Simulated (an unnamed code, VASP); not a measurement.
# Mg31CdO32 (Cd0.04Mg0.96O, rocksalt) in two plane-wave programs

Wanted: the spread between two codes on one cell, functional and k mesh. The cell is invented: As first built, before any earlier steps moved the atoms or strained the cell (in the runner's words): 2x2x2 conventional cells of the MgO type (64 atoms: 32 O, 31 Mg, 1 Cd); Mg/Cd share their sites, the best of 600 random draws by like-pair counts in two shells; start lattice by linear mixing of the end members' cells; atoms moved at random by 0.02 A. It may not be a known or stable phase. The structure shown is the end of the unnamed-code relaxation below.

Program: the unnamed code. Level of theory: plane waves, with VASP 6.6.1 beside it; r2SCAN. Results are calculated unless marked as measured.

### Step 1. Starting point

The cell holds 64 atoms: 32 O, 31 Mg and 1 Cd. Its edges and angles: a = 8.452 Å, b = 8.452 Å, c = 8.452 Å, α = 90.0°, β = 90.0°, γ = 90.0°. It derives from MgO (MgO type, space group 225), repeated 2×2×2. As first built, before any earlier steps moved the atoms or strained the cell (in the runner's words): 2x2x2 conventional cells of the MgO type (64 atoms: 32 O, 31 Mg, 1 Cd); Mg/Cd share their sites, the best of 600 random draws by like-pair counts in two shells; start lattice by linear mixing of the end members' cells; atoms moved at random by 0.02 A.

### Step 2. The unnamed code: relaxation, r2SCAN

The unnamed code runs on its default PAW (the set named soft_2) files.

This run makes the geometry at which the two programs are then compared.

Input file input.yaml:

```yaml
crystal:
  lattice:
    - [8.46957, -3.0e-05, 3.0e-05]
    - [-3.0e-05, 8.46958, 1.0e-05]
    - [3.0e-05, 1.0e-05, 8.46956]
  atoms:
    - { symbol: O, position: [0.25035, 0.00035, 0.99989] }
    - { symbol: O, position: [0.25035, 0.24984, 0.24938] }
    - { symbol: O, position: [1.0e-05, 0.9995, 0.25023] }
    - { symbol: O, position: [0.00086, 0.24984, 0.99989] }
    - { symbol: O, position: [0.25036, 0.00164, 0.49989] }
    - { symbol: O, position: [0.25036, 0.24984, 0.7504] }
    - { symbol: O, position: [1.0e-05, 0.9995, 0.74955] }
    - { symbol: O, position: [0.00215, 0.24985, 0.49989] }
    - { symbol: O, position: [0.25036, 0.49934, 0.99989] }
    - { symbol: O, position: [0.25035, 0.74985, 0.2481] }
    - { symbol: O, position: [2.0e-05, 0.50019, 0.25024] }
    - { symbol: O, position: [0.00215, 0.74984, 0.99989] }
    - { symbol: O, position: [0.25036, 0.49805, 0.49989] }
    - { symbol: O, position: [0.25036, 0.74985, 0.75169] }
    - { symbol: O, position: [1.0e-05, 0.50019, 0.74955] }
    - { symbol: O, position: [0.01362, 0.74985, 0.49989] }
    - { symbol: O, position: [0.75036, 0.00164, 0.99989] }
    - { symbol: O, position: [0.75036, 0.24985, 0.2481] }
    - { symbol: O, position: [0.5007, 0.9995, 0.25023] }
    - { symbol: O, position: [0.49985, 0.24984, 0.99989] }
    - { symbol: O, position: [0.75035, 0.01311, 0.49989] }
    - { symbol: O, position: [0.75035, 0.24985, 0.75168] }
    - { symbol: O, position: [0.5007, 0.9995, 0.74955] }
    - { symbol: O, position: [0.49856, 0.24985, 0.49989] }
    - { symbol: O, position: [0.75036, 0.49805, 0.99989] }
    - { symbol: O, position: [0.75036, 0.74984, 0.23663] }
    - { symbol: O, position: [0.50069, 0.50019, 0.25023] }
    - { symbol: O, position: [0.49856, 0.74984, 0.99989] }
    - { symbol: O, position: [0.75035, 0.48659, 0.49989] }
    - { symbol: O, position: [0.75035, 0.74984, 0.76315] }
    - { symbol: O, position: [0.5007, 0.50018, 0.74955] }
    - { symbol: O, position: [0.4871, 0.74984, 0.49989] }
    - { symbol: Mg, position: [0.00049, 0.99999, 0.99989] }
    - { symbol: Mg, position: [0.0005, 0.24984, 0.24975] }
    - { symbol: Mg, position: [0.25036, 0.99998, 0.24975] }
    - { symbol: Mg, position: [0.25036, 0.24984, 0.99989] }
    - { symbol: Mg, position: [0.00248, 0.00196, 0.49989] }
    - { symbol: Mg, position: [0.0005, 0.24985, 0.75004] }
    - { symbol: Mg, position: [0.25035, 0.99999, 0.75003] }
    - { symbol: Mg, position: [0.25036, 0.24985, 0.49988] }
    - { symbol: Mg, position: [0.00049, 0.4997, 0.99989] }
    - { symbol: Mg, position: [0.00247, 0.74984, 0.24777] }
    - { symbol: Mg, position: [0.25036, 0.49971, 0.24974] }
    - { symbol: Mg, position: [0.25035, 0.74985, 0.99989] }
    - { symbol: Mg, position: [0.00247, 0.49773, 0.49989] }
    - { symbol: Mg, position: [0.00248, 0.74984, 0.75201] }
    - { symbol: Mg, position: [0.25035, 0.4997, 0.75003] }
    - { symbol: Mg, position: [0.25036, 0.74984, 0.49988] }
    - { symbol: Mg, position: [0.50021, 0.99999, 0.99989] }
    - { symbol: Mg, position: [0.50022, 0.24984, 0.24975] }
    - { symbol: Mg, position: [0.75035, 0.00197, 0.24778] }
    - { symbol: Mg, position: [0.75035, 0.24985, 0.99989] }
    - { symbol: Mg, position: [0.49823, 0.00196, 0.49989] }
    - { symbol: Mg, position: [0.50021, 0.24985, 0.75003] }
    - { symbol: Mg, position: [0.75036, 0.00197, 0.75201] }
    - { symbol: Mg, position: [0.75036, 0.24985, 0.49989] }
    - { symbol: Mg, position: [0.50021, 0.49971, 0.99989] }
    - { symbol: Mg, position: [0.49825, 0.74985, 0.24778] }
    - { symbol: Mg, position: [0.75035, 0.49773, 0.24777] }
    - { symbol: Mg, position: [0.75036, 0.74986, 0.99989] }
    - { symbol: Mg, position: [0.49824, 0.49773, 0.49989] }
    - { symbol: Mg, position: [0.49824, 0.74985, 0.75201] }
    - { symbol: Mg, position: [0.75035, 0.49773, 0.75201] }
    - { symbol: Cd, position: [0.75036, 0.74985, 0.4999] }
kpoints:
  mp_grid: { grid: [3, 3, 3] }
hamiltonian:
  xc: r2scan
scf:
  occupations: { method: fermi_dirac, width: 0.01 }
output:
  forces: true
  stress: true
relax:
  f_tol: 0.02
  max_steps: 45
  cell: { stress_tol: 0.1 }
```

Launch:

```console
$ dft run input.yaml --threads 32 --pin off --max-ram 143360MiB --backend cuda --events-out ev --progress --plain --runs-dir out
```

Numbers of over 12 decimals in the logs are rounded to 6 here.

Log:

```text
Warning: the atoms were moved onto the symmetric positions of the space group found under crystal.symmetry.tolerance 1.0e-5 (fractional; no operation is sought that the atoms, as they stand in a round, miss by more than twice it, and no atom is moved by as much as it), and the run uses the moved positions. Before a round's move an operation carried an atom to 1.47e-4 Å from where it should land, the largest such dist [...]
[...]
Warning: at least one further symmetry operation maps every atom of the structure, as the run holds it, onto an atom to within 2.63e-5 (fractional), and is not used: no operation is sought that the atoms, as the run holds them, miss by more than 2.00e-5, twice crystal.symmetry.tolerance (1.0e-5). The run uses 2 unitary operations. The run imposes no operation that its atoms and lattice do not hold. Figures that only  [...]
Warning: 8 further operations each map every atom onto an atom to within the bar at which the run's group was sought, crystal.symmetry.tolerance = 1.0e-5 (fractional) or twice it, and were not used: together with those that the run uses (2 unitary) they do not form a group (the best of them misses by 1.77e-5). An atom lies off a symmetric position by an amount comparable with the tolerance. The run imposes no operation that its atoms and lattice do not hold. Figures that only the operations left out would make equal are not made equal, and some can differ by far more than the structure misses those operations by: [rest of the remark cut]
Engine: dft, aarch64-unknown-linux-gnu
Pseudopotentials: kind: paw
Pseudopotential: O, paw, valence charge 6, recommended cutoff 500 eV (meta_gga), O.paw
Pseudopotential: Mg, paw, valence charge 10, recommended cutoff 500 eV (meta_gga), Mg.paw
Pseudopotential: Cd, paw, valence charge 20, recommended cutoff 500 eV (meta_gga), Cd.paw
device memory: the entry about to start is reckoned to put 21.4 GiB on a device that reports 182.5 GiB free
GPU FFT provider: cuFFT
GPU libraries: cuBLAS 13.8.1, cuFFT 12.4.0, cuSOLVER 12.3.2
GPU matrix products: emulated (plane waves: as basis.precision tells), large ones in fixed point in workspaces of 1.00 GiB
Crystal: 64 atoms, lattice volume = 607.553 Å³
Basis set: ecut = 500 eV, 15515 PW (Γ), exchange–correlation on 256×256×256 points (64 copies of the dense FFT grid, shifted against one another)
Bands: 325, of which v1, the nominal top of the filled ones, is band 261 counted from 1 (260 counted from 0)
k-points: 10 of 27 (time reversal used)
PAW frozen core: O, regenerated for the run's functional (the file was generated under x = pbe(κ = 0.804, μ = 0.219515), c = pbe(β = 0.066725))
PAW frozen core: Mg, regenerated for the run's functional (the file was generated under x = pbe(κ = 0.804, μ = 0.219515), c = pbe(β = 0.066725))
PAW frozen core: Cd, regenerated for the run's functional (the file was generated under x = pbe(κ = 0.804, μ = 0.219515), c = pbe(β = 0.066725))
GPU buffer pool allocated for 262144 grid points (all kernels)
GPU transforms: local potential and band sums: pruned to the plane-wave sphere, on 64×64×64
automatic band count: iteration 3 solves 302 bands in place of 325: the levels show a gap, and the empty bands left out lie too high to hold charge; the band table lists the bands solved (type scf.n_extra_bands for more)
relax step   1: F+E_penalty+E_count = -86284.15144799 eV  Δ(F+E_penalty+E_count) = +0.000e0 eV  max|allowed force component| = 2.968e-2 eV/Å  Δτ_max = 0.0000 Å  P = -1.007 GPa  Ω = 607.553 Å³  (8 SCF iters, dr2 threshold 1.00e-7 eV, accepted)
[...]
relax step   2: F+E_penalty+E_count = -86284.16107891 eV  Δ(F+E_penalty+E_count) = -9.631e-3 eV  max|allowed force component| = 3.021e-2 eV/Å  Δτ_max = 0.0009 Å  P = -0.540 GPa  Ω = 605.809 Å³  energy of the carried Pulay correction = +8.602e-4 eV  (4 SCF iters, dr2 threshold 2.54e-6 eV, accepted)
[...]
relax step   3: F+E_penalty+E_count = -86284.16580250 eV  Δ(F+E_penalty+E_count) = -4.724e-3 eV  max|allowed force component| = 9.979e-4 eV/Å  Δτ_max = 0.0020 Å  P = -0.007 GPa  Ω = 603.844 Å³  energy of the carried Pulay correction = +1.833e-3 eV  (5 SCF iters, dr2 threshold 7.33e-7 eV, accepted)
[...]
relax step   4: F+E_penalty+E_count = -86284.16357705 eV  Δ(F+E_penalty+E_count) = +2.225e-3 eV  max|allowed force component| = 1.081e-3 eV/Å  Δτ_max = 0.0000 Å  P = -0.003 GPa  Ω = 603.844 Å³  stress off target by 6.22e-3 GPa  SCF on the basis re-selected at this cell (its energy is not comparable with the rows above)  (4 SCF iters)
basis re-selected at this cell: Δ(F+E_penalty+E_count) = +2.225e-3 eV, ΔP = +0.004 GPa vs the last step (what re-selecting the basis moved, of the pressure what is left beyond the Pulay correction that the steps carried, after the strain that the cell walked since its last selection, with what the two solves' SCF thresholds leave and, on support functions, any second-order correction that the steps lacked; it is no m [...]
SCF converged after 4 iterations
Free energy (F): -86284.163577 eV
Internal energy: -86284.163577 eV  (E = F + TS)
E sigma→0 (E₀):  -86284.163577 eV
Fermi energy:    10.657390 eV
--- Forces (eV/Å), atoms counted from 1 ---
  max |Σ_I F_I| component: 1.96e-4 eV/Å
--- Stress (GPa, compression-positive) ---
       -0.002688      -0.002236       0.001510
       -0.002236      -0.002688       0.001510
        0.001510       0.001510      -0.002687
  P = ⅓ Tr σ = -0.0027 GPa (-0.027 kbar)
--- Band table (eV; the first three rows and the last of 10) ---
--- Relaxed structure (3 steps of the walk, 3 accepted, 1 SCFs on fresh bases) ---
  F+E_penalty+E_count = -86284.16357705 eV   max|allowed force component| = 1.081e-3 eV/Å   (the final SCF, on the basis selected at the relaxed cell)
  cell:  # Å, volume = 603.8441 Å³
    - [8.452301, 6.336468470157013e-5, -4.2695296344135175e-5]
    - [6.336460222072588e-5, 8.452301, -4.2695231538664005e-5]
    - [-4.2695156255155906e-5, -4.2695221061531246e-5, 8.452301]
  atoms:
    [... one line an atom ...]
```

Elapsed: 4.9 s, on 1 × NVIDIA GB200 with 32 threads of Arm Neoverse V2, shared host; peak memory 1.5 GiB.

### Step 3. VASP: single point, r2SCAN

The same cell, functional, mesh and smearing now go to VASP, with its own data sets.

Lines of VASP's logs that name or quote its potential files are left out.

Input file INCAR:

```
SYSTEM = Mg31CdO32
PREC = Accurate
ENCUT = 580
EDIFF = 1E-06
NELM = 120
ISMEAR = -1
SIGMA = 0.01
LREAL = Auto
ALGO = Normal
METAGGA = R2SCAN
LASPH = .TRUE.
NBANDS = 184
LORBIT = 11
LWAVE = .FALSE.
LCHARG = .FALSE.
ISIF = 2
GGA_COMPAT = .FALSE.
EFERMI = MIDGAP
LMIXTAU = .TRUE.
KPAR = 8
```

Input file POSCAR:

```
Mg31CdO32
1.0
    8.4523010000      0.0000630000     -0.0000430000
    0.0000630000      8.4523010000     -0.0000430000
   -0.0000430000     -0.0000430000      8.4523010000
O Mg Cd
32 31 1
Direct
    0.2503600000      0.0003833333      0.9998900000
    0.2503600000      0.2498500000      0.2493566667
    0.0000462500      0.9995362500      0.2502037500
    0.0008933333      0.2498500000      0.9998900000
    0.2503600000      0.0017666667      0.4998900000
    0.2503600000      0.2498500000      0.7504233333
    0.0000462500      0.9995362500      0.7495762500
    0.0022766667      0.2498500000      0.4998900000
    0.2503600000      0.4993166667      0.9998900000
    0.2503600000      0.7498500000      0.2479733333
    0.0000462500      0.5001637500      0.2502037500
    0.0022766667      0.7498500000      0.9998900000
    0.2503600000      0.4979333333      0.4998900000
    0.2503600000      0.7498500000      0.7518066667
    0.0000462500      0.5001637500      0.7495762500
    0.0139033333      0.7498500000      0.4998900000
    0.7503600000      0.0017666667      0.9998900000
    0.7503600000      0.2498500000      0.2479733333
    0.5006737500      0.9995362500      0.2502037500
    0.4998266667      0.2498500000      0.9998900000
    0.7503600000      0.0133933333      0.4998900000
    0.7503600000      0.2498500000      0.7518066667
    0.5006737500      0.9995362500      0.7495762500
    0.4984433333      0.2498500000      0.4998900000
    0.7503600000      0.4979333333      0.9998900000
    0.7503600000      0.7498500000      0.2363466667
    0.5006737500      0.5001637500      0.2502037500
    0.4984433333      0.7498500000      0.9998900000
    0.7503600000      0.4863066667      0.4998900000
    0.7503600000      0.7498500000      0.7634333333
    0.5006737500      0.5001637500      0.7495762500
    0.4868166667      0.7498500000      0.4998900000
    0.0005266667      0.0000166667      0.9998900000
    0.0005266667      0.2498500000      0.2497233333
    0.2503600000      0.0000166667      0.2497233333
    0.2503600000      0.2498500000      0.9998900000
    0.0026733333      0.0021633333      0.4998900000
    0.0005266667      0.2498500000      0.7500566667
    0.2503600000      0.0000166667      0.7500566667
    0.2503600000      0.2498500000      0.4998900000
    0.0005266667      0.4996833333      0.9998900000
    0.0026733333      0.7498500000      0.2475766667
    0.2503600000      0.4996833333      0.2497233333
    0.2503600000      0.7498500000      0.9998900000
    0.0026733333      0.4975366667      0.4998900000
    0.0026733333      0.7498500000      0.7522033333
    0.2503600000      0.4996833333      0.7500566667
    0.2503600000      0.7498500000      0.4998900000
    0.5001933333      0.0000166667      0.9998900000
    0.5001933333      0.2498500000      0.2497233333
    0.7503600000      0.0021633333      0.2475766667
    0.7503600000      0.2498500000      0.9998900000
    0.4980466667      0.0021633333      0.4998900000
    0.5001933333      0.2498500000      0.7500566667
    0.7503600000      0.0021633333      0.7522033333
    0.7503600000      0.2498500000      0.4998900000
    0.5001933333      0.4996833333      0.9998900000
    0.4980466667      0.7498500000      0.2475766667
    0.7503600000      0.4975366667      0.2475766667
    0.7503600000      0.7498500000      0.9998900000
    0.4980466667      0.4975366667      0.4998900000
    0.4980466667      0.7498500000      0.7522033333
    0.7503600000      0.4975366667      0.7522033333
    0.7503600000      0.7498500000      0.4998900000
```

Input file KPOINTS:

```
Automatic mesh
0
Gamma
3 3 3
0 0 0
```

PAW data sets: O, Mg and Cd (PBE family, release 64).

Launch:

```console
$ mpirun -np 8 vasp_std
```

Log:

```text
[banner, memory and clock lines left out]
running    8 mpi-ranks, on    1 nodes
[...]
|                                                                             |
|           W    W    AA    RRRRR   N    N  II  N    N   GGGG   !!!           |
|           W    W   A  A   R    R  NN   N  II  NN   N  G    G  !!!           |
|           W    W  A    A  R    R  N N  N  II  N N  N  G       !!!           |
|           W WW W  AAAAAA  RRRRR   N  N N  II  N  N N  G  GGG   !            |
|           WW  WW  A    A  R   R   N   NN  II  N   NN  G    G                |
|           W    W  A    A  R    R  N    N  II  N    N   GGGG   !!!           |
|                                                                             |
|     For optimal performance we recommend to set                             |
|       NCORE = 2 up to number-of-cores-per-socket                            |
|     NCORE specifies how many cores store one orbital (NPAR=cpu/NCORE).      |
|     This setting can greatly improve the performance of VASP for DFT.       |
[...]
|               ----> ADVICE to this user running VASP <----                  |
|                                                                             |
|     You enforced a specific xc type in the INCAR file but a different       |
|     [... a line on the potential file left out ...]
|     I HOPE YOU KNOW WHAT YOU ARE DOING!                                     |
|                                                                             |

 LDA part: xc-table for (None), standard interpolation
 POSCAR, INCAR and KPOINTS ok, starting setup
[...]
entering main loop
       N       E                     dE             d eps       ncg     rms          rms(c)
DAV:   1     0.148008271019E+04    0.14801E+04   -0.14583E+05  2256   0.151E+03
DAV:   2    -0.513569029734E+03   -0.19937E+04   -0.19420E+04  2616   0.325E+02
DAV:   3    -0.649411198616E+03   -0.13584E+03   -0.13506E+03  2696   0.873E+01
DAV:   4    -0.650828977772E+03   -0.14178E+01   -0.14142E+01  2640   0.990E+00
[...]
DAV:  25    -0.528655421705E+03   -0.15647E-04   -0.32422E-06  1984   0.684E-03    0.445E-03
DAV:  26    -0.528655423689E+03   -0.19843E-05   -0.46821E-07  1304   0.238E-03    0.304E-03
DAV:  27    -0.528655424102E+03   -0.41298E-06   -0.42578E-07  1296   0.174E-03
   1 F= -.52865542E+03 E0= -.52865542E+03  d E =0.000000E+00
```

From OUTCAR (step 3):

```text
  Total       -4.3412061     -4.3412061     -4.3412060     -0.0114143      0.0113938      0.0113938
  in kB      -11.5185051    -11.5185051    -11.5185050     -0.0302856      0.0302311      0.0302311
  external PRESSURE =     -11.5185051 kB  Pullay stress =       0.0000000 kB

 POSITION                                       TOTAL-FORCE (eV/Angst)
 -----------------------------------------------------------------------------------
      2.11608      0.00321      8.45136         0.000010     -0.001514     -0.000010
      2.11612      2.11181      2.10762         0.000010      0.000010      0.001514
      0.00044      8.44837      2.11475        -0.001096     -0.001096      0.001096
      0.00752      2.11176      8.45136        -0.001514      0.000010     -0.000010
      2.11610      0.01493      4.22521         0.000060     -0.001877     -0.000061
      2.11610      2.11179      6.34278        -0.000010     -0.000010     -0.001514
      0.00042      8.44835      6.33560        -0.001006     -0.001006     -0.001106
      0.01924      2.11179      4.22521        -0.001877      0.000060     -0.000061
      2.11611      4.22035      8.45134        -0.000010      0.001514      0.000010
      2.11615      6.33796      2.09590         0.000060      0.000061      0.001877
      0.00041      4.22752      2.11478        -0.001006      0.001106      0.001006
      0.01925      6.33792      8.45134        -0.001877      0.000061     -0.000060
      2.11613      4.20868      4.22519        -0.000060      0.001877      0.000061
      2.11613      6.33794      6.35445        -0.000060     -0.000061     -0.001877
[...]
-----------------------------------------------------------------------------------
    total drift:                               -0.073043      0.030643      0.022489

  FREE ENERGIE OF THE ION-ELECTRON SYSTEM (eV)
  ---------------------------------------------------
  free  energy   TOTEN  =      -528.6554241020 eV

  energy  without entropy=     -528.6554241020  energy(sigma->0) =     -528.65542410

[... 1 further part left out ...]
```

The run ends at a pressure of -1.15 GPa, with forces up to 0.12 eV/Å.

### Step 4. Comparison

Known differences besides the potentials themselves: VASP keeps PBE cores, the unnamed code makes them for the functional; the data sets hold 522 valence electrons in the unnamed code (on its default PAW (the set named soft_2) files) and 266 in VASP; the cutoff is 500 eV in the unnamed code and 580 eV in VASP (PREC = Accurate, projectors in real space). Total energies have different zeros and are not compared.

The two programs side by side:

| quantity | unnamed code | VASP | difference |
| --- | --- | --- | --- |
| gap on the k mesh (eV) | 5.113 | 5.087 | +0.026 |

A gap on the mesh is an upper bound, since the band edges may lie between its points.

### Step 5. What came out

```json
{
  "difference in gap on the k mesh (single point, r2SCAN)": "0.026 eV"
}
```

What this shows: The difference in gap on the k mesh is 0.026 eV (single point, r2SCAN), within the 0.08 eV picked in this series as the mark of a large difference. The data sets hold unlike numbers of valence electrons (522 in the unnamed code and 266 in VASP), so part of the differences may come from the potentials. How closely two codes agree says nothing of how well the functional describes the real material.

[Lines on the potential files, build, host, timing and source positions are cut from VASP's logs without a mark.]

[Logs are printed without paths, hosts, clocks, repeated set-up lines and the standing remarks that a program may print on its own settings, such as how far it seeks lower states.]

[Hosts, paths, dates, database ids (printed as entryN), source tags and the programs' standing remarks are cut or masked in the printed files.]

[VASP runs that did not converge can be left out without a line of their own.]
